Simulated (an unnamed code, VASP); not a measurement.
## Cross-check of Ta2O5 (amorphous Ta2O5) between VASP and the unnamed code

One calculation is typed for both programs; each brings its own data sets. How far apart do they land? Of the first pair: The structure shown is the start of the unnamed-code relaxation below; VASP solves that cell, so the two are compared at the walk's first step.

Program: the unnamed code. Level of theory: plane waves, with VASP 6.6.1 beside it; PBE. Results are calculated unless marked as measured.

## (1) The structure

The cell holds 112 atoms: 80 O and 32 Ta. Cell: a = 11.617 Å, b = 11.617 Å, c = 11.617 Å, α = 90.0°, β = 90.0°, γ = 90.0°. 112 atoms (80 O, 32 Ta) packed at random and pushed apart as soft spheres at 7.49 g/cm^3; MD (Langevin at fixed volume unless said) with the MACE-MP-0b2 small potential (Batatia et al., arXiv:2401.00096), steps of 1.5 fs: 0.75 ps at 3400 K, 3400 to 2550 K in 0.45 ps, 2550 to 300 K in 4.5 ps; then atoms relaxed; then 150 steps at 300 K.

## (2) the unnamed code: relaxation, PBE

The unnamed code runs on its default PAW (the set named soft_2) files.

The two programs are compared at the cell with which this relaxation starts, whose forces are those of its first step.

File input.yaml:

```yaml
crystal:
  lattice:
    - [11.61732, 0.0, 0.0]
    - [0.0, 11.61732, 0.0]
    - [0.0, 0.0, 11.61732]
  atoms:
    - { symbol: O, position: [0.25532, 0.62156, 0.23393] }
    - { symbol: O, position: [0.62195, 0.37163, 0.13332] }
    - { symbol: O, position: [0.4729, 0.08371, 0.60481] }
    - { symbol: O, position: [0.40086, 0.22502, 0.30578] }
    - { symbol: O, position: [0.28399, 0.14589, 0.48918] }
    - { symbol: O, position: [0.09633, 0.32107, 0.38804] }
    - { symbol: O, position: [0.13756, 0.79232, 0.30179] }
    - { symbol: O, position: [0.06081, 0.31619, 0.98766] }
    - { symbol: O, position: [0.17665, 0.57508, 0.02121] }
    - { symbol: O, position: [0.27411, 0.24174, 0.91991] }
    - { symbol: O, position: [0.81668, 0.33073, 0.74925] }
    - { symbol: O, position: [0.33364, 0.90671, 0.49479] }
    - { symbol: O, position: [0.12512, 0.61739, 0.67963] }
    - { symbol: O, position: [0.22228, 0.44915, 0.84964] }
    - { symbol: O, position: [0.85897, 0.99856, 0.03531] }
    - { symbol: O, position: [0.58953, 0.47455, 0.63439] }
    - { symbol: O, position: [0.78001, 0.95007, 0.31404] }
    - { symbol: O, position: [0.0045, 0.61228, 0.22367] }
    - { symbol: O, position: [0.84671, 0.88768, 0.81728] }
    - { symbol: O, position: [0.34029, 0.37198, 0.09931] }
    - { symbol: O, position: [0.72845, 0.64916, 0.85859] }
    - { symbol: O, position: [0.15494, 0.96335, 0.62984] }
    - { symbol: O, position: [0.83923, 0.41718, 0.98563] }
    - { symbol: O, position: [0.51089, 0.57701, 0.46683] }
    - { symbol: O, position: [0.87704, 0.09516, 0.69943] }
    - { symbol: O, position: [0.55599, 0.89347, 0.84932] }
    - { symbol: O, position: [0.44397, 0.48664, 0.25969] }
    - { symbol: O, position: [0.34236, 0.55825, 0.63764] }
    - { symbol: O, position: [0.19039, 0.3803, 0.6167] }
    - { symbol: O, position: [0.61307, 0.24901, 0.30291] }
[... 76 atom lines left out ...]
    - { symbol: Ta, position: [0.78321, 0.21691, 0.64146] }
    - { symbol: Ta, position: [0.25051, 0.30983, 0.757] }
    - { symbol: Ta, position: [0.83783, 0.05527, 0.2066] }
    - { symbol: Ta, position: [0.1662, 0.97886, 0.20658] }
    - { symbol: Ta, position: [0.52088, 0.16842, 0.41902] }
    - { symbol: Ta, position: [0.37885, 0.60511, 0.34381] }
kpoints:
  mp_grid: { grid: [1, 1, 1] }
hamiltonian:
  xc: pbe
scf:
  occupations: { method: gaussian, width: 0.05 }
output:
  forces: true
relax:
  f_tol: 0.05
  max_steps: 150
  cell: {}
```

The run is started by

```bash
$ dft run input.yaml --threads 4 --pin off --max-ram 8192MiB --backend cpu --events-out ev --progress --plain --runs-dir out
```

Numbers of over 12 decimals in the logs are rounded to 6 here.

Log:

```text
Engine: dft, aarch64-unknown-linux-gnu
Pseudopotentials: kind: paw
Pseudopotential: O, paw, valence charge 6, recommended cutoff 420 eV (normal), O.paw
Pseudopotential: Ta, paw, valence charge 13, recommended cutoff 420 eV (normal), Ta.paw
Functional definition: PBE
  parameter kappa = 0.804
  parameter beta = 0.066725
  exchange = pbe_x(kappa = kappa, mu = beta*pi^2/3)
  correlation = pbe_c(beta = beta)
Crystal: 112 atoms, lattice volume = 1567.898 Å³
Basis set: ecut = 420 eV, 30647 PW (Γ), exchange–correlation on 160×160×160 points (8 copies of the dense FFT grid, shifted against one another)
Bands: 560, of which v1, the nominal top of the filled ones, is band 448 counted from 1 (447 counted from 0)
Symmetry: 1 space group operations
Space group: P1 (ITA 1), of the structure as read, at distance tolerance 1.2e-4 Å
k-points: 1
Non-local potential: O, projectors of the file, l = 0: 2, l = 1: 2, l = 2: 1
Non-local potential: Ta, projectors of the file, l = 0: 3, l = 1: 2, l = 2: 2, l = 3: 1
PAW form: soft (Blöchl's): semilocal exchange-correlation on the pseudo side does not see the compensation charge
PAW one-centre angular grid: O, 110 points (default); XC on 64 Gauss nodes
PAW one-centre angular grid: Ta, 590 points (default); XC on 64 Gauss nodes
Initial density: superposition of atomic densities (neutral atoms: chi_scale 0, normalization atom), corrected by the library's trained network
Initial wavefunctions: pseudopotential atomic-orbital guess
Functional: x = pbe(κ = 0.804, μ = 0.219515), c = pbe(β = 0.066725)
SCF iter   1: F=—  HF=-363327.829960 eV  |F-HF|=—  |Δ(HF+E_count)|=         —  Δρ=5.27e-3  dr2=4.17e-1  ethr=1.77e-3  ⟨swp⟩=6.0  Hψ=2063  notcnv=0  defer=46
preconditioner: auto → Resta (q_TF=auto, 2.485 Å⁻¹)  ε∞=5.5  [insulator: Δε(μ)=2.642 eV  Ē_g=11.172 eV  σ=0.050 eV  W_gap=1.00  n_scr=436 (ndim 8)  ℏωp=23.7 eV  f_vac=0.147  D(μ)=0.00/eV (n_scr^D=0)  ε∞_Penn≈5.5]
SCF iter   2: F=—  HF=-363327.782235 eV  |F-HF|=—  |Δ(HF+E_count)|=   4.77e-2  Δρ=2.72e-3  dr2=8.18e-2  ethr=4.66e-5  ⟨swp⟩=2.0  Hψ=879  notcnv=0  defer=53
SCF iter   3: F=—  HF=-363327.782322 eV  |F-HF|=—  |Δ(HF+E_count)|=   8.68e-5  Δρ=1.22e-3  dr2=2.85e-2  ethr=9.13e-6  ⟨swp⟩=2.0  Hψ=720  notcnv=0  defer=53
SCF iter   4: F=—  HF=-363327.780686 eV  |F-HF|=—  |Δ(HF+E_count)|=   1.64e-3  Δρ=3.19e-4  dr2=2.12e-3  ethr=3.18e-6  ⟨swp⟩=2.0  Hψ=704  notcnv=0  defer=53
SCF iter   5: F=—  HF=-363327.781074 eV  |F-HF|=—  |Δ(HF+E_count)|=   3.89e-4  Δρ=2.37e-4  dr2=8.91e-4  ethr=2.37e-7  ⟨swp⟩=2.0  Hψ=774  notcnv=0  defer=53
SCF iter   6: F=—  HF=-363327.781006 eV  |F-HF|=—  |Δ(HF+E_count)|=   6.88e-5  Δρ=7.56e-5  dr2=9.89e-5  ethr=9.95e-8  ⟨swp⟩=2.0  Hψ=774  notcnv=0  defer=53
SCF iter   7: F=—  HF=-363327.780578 eV  |F-HF|=—  |Δ(HF+E_count)|=   4.28e-4  Δρ=2.65e-5  dr2=1.40e-5  ethr=1.10e-8  ⟨swp⟩=2.0  Hψ=881  notcnv=0  defer=103
SCF iter   8: F=—  HF=-363327.780586 eV  |F-HF|=—  |Δ(HF+E_count)|=   8.35e-6  Δρ=2.17e-5  dr2=7.23e-6  ethr=1.56e-9  ⟨swp⟩=2.0  Hψ=777  notcnv=0  defer=103
SCF iter   9: F=—  HF=-363327.780587 eV  |F-HF|=—  |Δ(HF+E_count)|=   3.60e-7  Δρ=5.20e-6  dr2=5.21e-7  ethr=8.07e-10  ⟨swp⟩=2.0  Hψ=777  notcnv=0  defer=103
SCF iter  10: F=—  HF=-363327.780587 eV  |F-HF|=—  |Δ(HF+E_count)|=   3.86e-7  Δρ=2.56e-6  dr2=1.23e-7  ethr=1.12e-11  ⟨swp⟩=4.0  Hψ=1669  notcnv=0
SCF iter  11: F=-363327.780587 eV  HF=-363327.780587 eV  |F-HF|=1.49e-8  |Δ(HF+E_count)|=   4.73e-8  Δρ=1.66e-6  dr2=4.16e-8  ethr=1.12e-11  ⟨swp⟩=4.0  Hψ=1570  notcnv=0
SCF 1 converged in 11 iterations: F = -363327.780587 eV  dr2 = 4.16e-8
  greatest PAW one-centre occupation: 1.000 electrons in one spin orbital (limit 2), on the Ta atom at site 87 (counted from 0), in its partial waves of l = 0
relax step   1: F+E_penalty+E_count = -363327.78058700 eV  Δ(F+E_penalty+E_count) = +0.000e0 eV  max|allowed force component| = 3.396e0 eV/Å  Δτ_max = 0.0000 Å  P = +1.222 GPa  Ω = 1567.898 Å³  (11 SCF iters, dr2 threshold 1.00e-7 eV, accepted)
Crystal: 112 atoms, lattice volume = 1605.322 Å³
Basis set: ecut = 420 eV, 31415 PW (Γ), exchange–correlation on 160×160×160 points (8 copies of the dense FFT grid, shifted against one another)
Initial density: handed on by an earlier stage of this run
Initial wavefunctions: those handed on with the density
iter 1 solved again at ethr=2.23e-4 eV; its pass at ethr=3.10e-3 eV (dr2=2.00e0 eV) is discarded
SCF iter   1: F=—  HF=-363332.793355 eV  |F-HF|=—  |Δ(HF+E_count)|=         —  Δρ=1.48e-2  dr2=2.00e0  ethr=2.23e-4  ⟨swp⟩=10.0  Hψ=2912  notcnv=0  defer=1
preconditioner: auto → Resta (q_TF=auto, 2.476 Å⁻¹)  ε∞=5.4  [insulator: Δε(μ)=2.922 eV  Ē_g=11.163 eV  σ=0.050 eV  W_gap=1.00  n_scr=430 (ndim 8)  ℏωp=23.4 eV  f_vac=0.164  D(μ)=0.00/eV (n_scr^D=0)  ε∞_Penn≈5.4]
[...]
- { symbol: O, position: [0.120377, 0.318731, 0.383950] }
    - { symbol: O, position: [0.145874, 0.801010, 0.295373] }
    - { symbol: O, position: [0.048641, 0.324965, 0.986291] }
    - { symbol: O, position: [0.143185, 0.580697, 0.026452] }
    - { symbol: O, position: [0.268752, 0.216167, 0.904550] }
    - { symbol: O, position: [0.831810, 0.348977, 0.743896] }
    - { symbol: O, position: [0.320332, 0.905612, 0.494424] }
    - { symbol: O, position: [0.138881, 0.619883, 0.683075] }
    - { symbol: O, position: [0.208361, 0.445187, 0.864190] }
    - { symbol: O, position: [0.882043, 1.001622, 0.052184] }
    - { symbol: O, position: [0.568170, 0.461960, 0.657231] }
    - { symbol: O, position: [0.784198, 0.967896, 0.324233] }
    - { symbol: O, position: [0.028017, 0.612511, 0.241754] }
    - { symbol: O, position: [0.838063, 0.878781, 0.848437] }
    - { symbol: O, position: [0.305021, 0.362607, 0.079364] }
    - { symbol: O, position: [0.735107, 0.644826, 0.831182] }
    - { symbol: O, position: [0.145418, 0.969662, 0.642219] }
    - { symbol: O, position: [0.819224, 0.417290, 0.972231] }
    - { symbol: O, position: [0.527511, 0.592043, 0.423110] }
    - { symbol: O, position: [0.886363, 0.116352, 0.681577] }
    - { symbol: O, position: [0.531452, 0.894808, 0.814711] }
    - { symbol: O, position: [0.408791, 0.460093, 0.260397] }
    - { symbol: O, position: [0.349908, 0.553221, 0.649729] }
    - { symbol: O, position: [0.187208, 0.393498, 0.632210] }
[...]
- { symbol: O, position: [0.026265, 0.717697, 0.880071] }
    - { symbol: O, position: [0.875475, 0.308126, 0.520732] }
    - { symbol: O, position: [0.264704, 0.701774, 0.854559] }
    - { symbol: O, position: [0.337404, 0.868593, 0.706293] }
    - { symbol: O, position: [0.222450, 0.147106, 0.701604] }
    - { symbol: O, position: [0.700517, 0.088800, 0.135372] }
    - { symbol: O, position: [0.132299, 0.838493, 0.100396] }
    - { symbol: O, position: [0.836500, 0.714953, 0.029209] }
    - { symbol: Ta, position: [0.141017, 0.611059, 0.839860] }
    - { symbol: Ta, position: [0.347221, 0.093493, 0.979256] }
    - { symbol: Ta, position: [0.868751, 0.039560, 0.905551] }
    - { symbol: Ta, position: [0.160358, 0.158844, 0.411858] }
    - { symbol: Ta, position: [0.614463, 0.594447, 0.747399] }
    - { symbol: Ta, position: [0.058572, 0.103423, 0.690765] }
    - { symbol: Ta, position: [0.868030, 0.728255, 0.865049] }
    - { symbol: Ta, position: [0.715264, 0.690219, 0.132093] }
    - { symbol: Ta, position: [0.141594, 0.688036, 0.162167] }
    - { symbol: Ta, position: [0.662284, 0.417492, 0.990347] }
    - { symbol: Ta, position: [0.915075, 0.758592, 0.554465] }
    - { symbol: Ta, position: [0.447682, 0.840947, 0.139222] }
    - { symbol: Ta, position: [0.163212, 0.413520, 0.034248] }
    - { symbol: Ta, position: [0.602973, 0.107780, 1.016300] }
    - { symbol: Ta, position: [0.428710, 0.326075, 0.170984] }
    - { symbol: Ta, position: [0.793065, 0.318989, 0.389137] }
    - { symbol: Ta, position: [0.391620, 0.813567, 0.842465] }
    - { symbol: Ta, position: [0.193786, 0.828891, 0.439423] }
    - { symbol: Ta, position: [0.051303, 0.457790, 0.324396] }
    - { symbol: Ta, position: [0.933233, 0.356804, 0.869143] }
    - { symbol: Ta, position: [0.302247, 0.0049863, 0.616521] }
    - { symbol: Ta, position: [0.569843, 0.039875, 0.747707] }
    - { symbol: Ta, position: [0.692129, 0.938331, 0.468841] }
    - { symbol: Ta, position: [0.212152, 0.535165, 0.562787] }
    - { symbol: Ta, position: [0.433417, 0.421062, 0.604464] }
    - { symbol: Ta, position: [0.683028, 0.620538, 0.442403] }
    - { symbol: Ta, position: [0.789683, 0.234529, 0.644688] }
    - { symbol: Ta, position: [0.224395, 0.298759, 0.770653] }
    - { symbol: Ta, position: [0.848325, 0.057025, 0.212290] }
    - { symbol: Ta, position: [0.161683, 0.970553, 0.209229] }
    - { symbol: Ta, position: [0.556587, 0.204831, 0.403606] }
    - { symbol: Ta, position: [0.389913, 0.596785, 0.339914] }
```

Elapsed: 23 min, on 4 threads of Arm Neoverse V1, shared host; peak memory 2.6 GiB.

## (3) VASP: single point, PBE, start cell, pair 1

The same cell, functional, mesh and smearing now go to VASP, with its own data sets.

Lines of VASP's logs that name or quote its potential files are left out.

File INCAR:

```
SYSTEM = Ta2O5
PREC = Accurate
ENCUT = 520
EDIFF = 1E-06
NELM = 120
ISMEAR = 0
SIGMA = 0.05
LREAL = Auto
ALGO = Normal
GGA = PE
NBANDS = 496
LASPH = .TRUE.
LORBIT = 11
LWAVE = .FALSE.
LCHARG = .FALSE.
ISIF = 2
GGA_COMPAT = .FALSE.
EFERMI = MIDGAP
NCORE = 4
```

File POSCAR:

```
Ta2O5
1.0
   11.6173200000      0.0000000000      0.0000000000
    0.0000000000     11.6173200000      0.0000000000
    0.0000000000      0.0000000000     11.6173200000
O Ta
80 32
Direct
    0.2553170611      0.6215633210      0.2339265855
    0.6219506736      0.3716261582      0.1333181835
    0.4728973636      0.0837112174      0.6048124697
    0.4008583735      0.2250174739      0.3057762031
    0.2839897670      0.1458942338      0.4891833917
    0.0963303068      0.3210723299      0.3880413038
    0.1375618473      0.7923169888      0.3017907745
    0.0608057624      0.3161916862      0.9876632476
    0.1766500363      0.5750809997      0.0212097110
    0.2741079698      0.2417425017      0.9199109605
    0.8166771682      0.3307303233      0.7492519789
    0.3336397723      0.9067065382      0.4947870938
    0.1251235225      0.6173885199      0.6796317912
    0.2222801817      0.4491483406      0.8496365771
    0.8589674727      0.9985607696      0.0353093485
    0.5895335585      0.4745500683      0.6343889985
    0.7800077815      0.9500728223      0.3140397269
    0.0045018989      0.6122840724      0.2236660435
    0.8467099124      0.8876832178      0.8172797168
    0.3402936305      0.3719790795      0.0993086185
    0.7284468363      0.6491600472      0.8585887279
    0.1549410707      0.9633461074      0.6298440604
    0.8392297019      0.4171788330      0.9856317980
    0.5108923573      0.5770091553      0.4668288383
    0.8770439310      0.0951596409      0.6994298169
    0.5559888167      0.8934676845      0.8493180871
    0.4439664225      0.4866440797      0.2596898424
    0.3423595115      0.5582526779      0.6376427610
    0.1903881446      0.3803028581      0.6166998929
    0.6130673856      0.2490075164      0.3029097933
[... 76 atom lines left out ...]
    0.7832098969      0.2169088912      0.6414560329
    0.2505138879      0.3098304945      0.7569990325
    0.8378266244      0.0552709231      0.2065967022
    0.1662001219      0.9788574301      0.2065794865
    0.5208774485      0.1684209439      0.4190209102
    0.3788481336      0.6051137440      0.3438142360
```

File KPOINTS:

```
Automatic mesh
0
Gamma
1 1 1
0 0 0
```

The projector-augmented-wave data sets are O and Ta_pv (PBE family, release 64).

The run is started by

```bash
$ mpirun -np 16 vasp_gam
```

Log:

```text
[banner, memory and clock lines left out]
running   16 mpi-ranks, on    1 nodes
[...]
LDA part: xc-table for (Slater+PW92), standard interpolation
 POSCAR, INCAR and KPOINTS ok, starting setup
[...]
entering main loop
       N       E                     dE             d eps       ncg     rms          rms(c)
DAV:   1     0.105553714501E+05    0.10555E+05   -0.52485E+05  1000   0.179E+03
DAV:   2    -0.159687326833E+03   -0.10715E+05   -0.10278E+05  1168   0.525E+02
DAV:   3    -0.128171976004E+04   -0.11220E+04   -0.11130E+04  1088   0.167E+02
DAV:   4    -0.131400851372E+04   -0.32289E+02   -0.32105E+02  1152   0.295E+01
[...]
DAV:  16    -0.107332734568E+04   -0.90476E-05   -0.54776E-05  1248   0.180E-02    0.112E-02
DAV:  17    -0.107332734878E+04   -0.30982E-05   -0.28012E-05  1312   0.107E-02    0.695E-03
DAV:  18    -0.107332734936E+04   -0.57902E-06   -0.46707E-06  1016   0.391E-03
   1 F= -.10733273E+04 E0= -.10733273E+04  d E =0.000000E+00
```

From OUTCAR (step 3):

```text
  FREE ENERGIE OF THE ION-ELECTRON SYSTEM (eV)
  ---------------------------------------------------
  free  energy   TOTEN  =     -1073.3273493557 eV

  energy  without entropy=    -1073.3273493557  energy(sigma->0) =    -1073.32734936

[... 1 further part left out ...]
```

The run ends at a pressure of 2.12 GPa, with forces up to 3.4 eV/Å.

(Continued in part 2 of 2.)

[Lines on the potential files, build, host, timing and source positions are cut from VASP's logs without a mark.]

[Logs are printed without paths, hosts, clocks, repeated set-up lines and the standing remarks that a program may print on its own settings, such as how far it seeks lower states.]

[Hosts, paths, dates, database ids (printed as entryN), source tags and the programs' standing remarks are cut or masked in the printed files.]

[VASP runs that did not converge can be left out without a line of their own.]
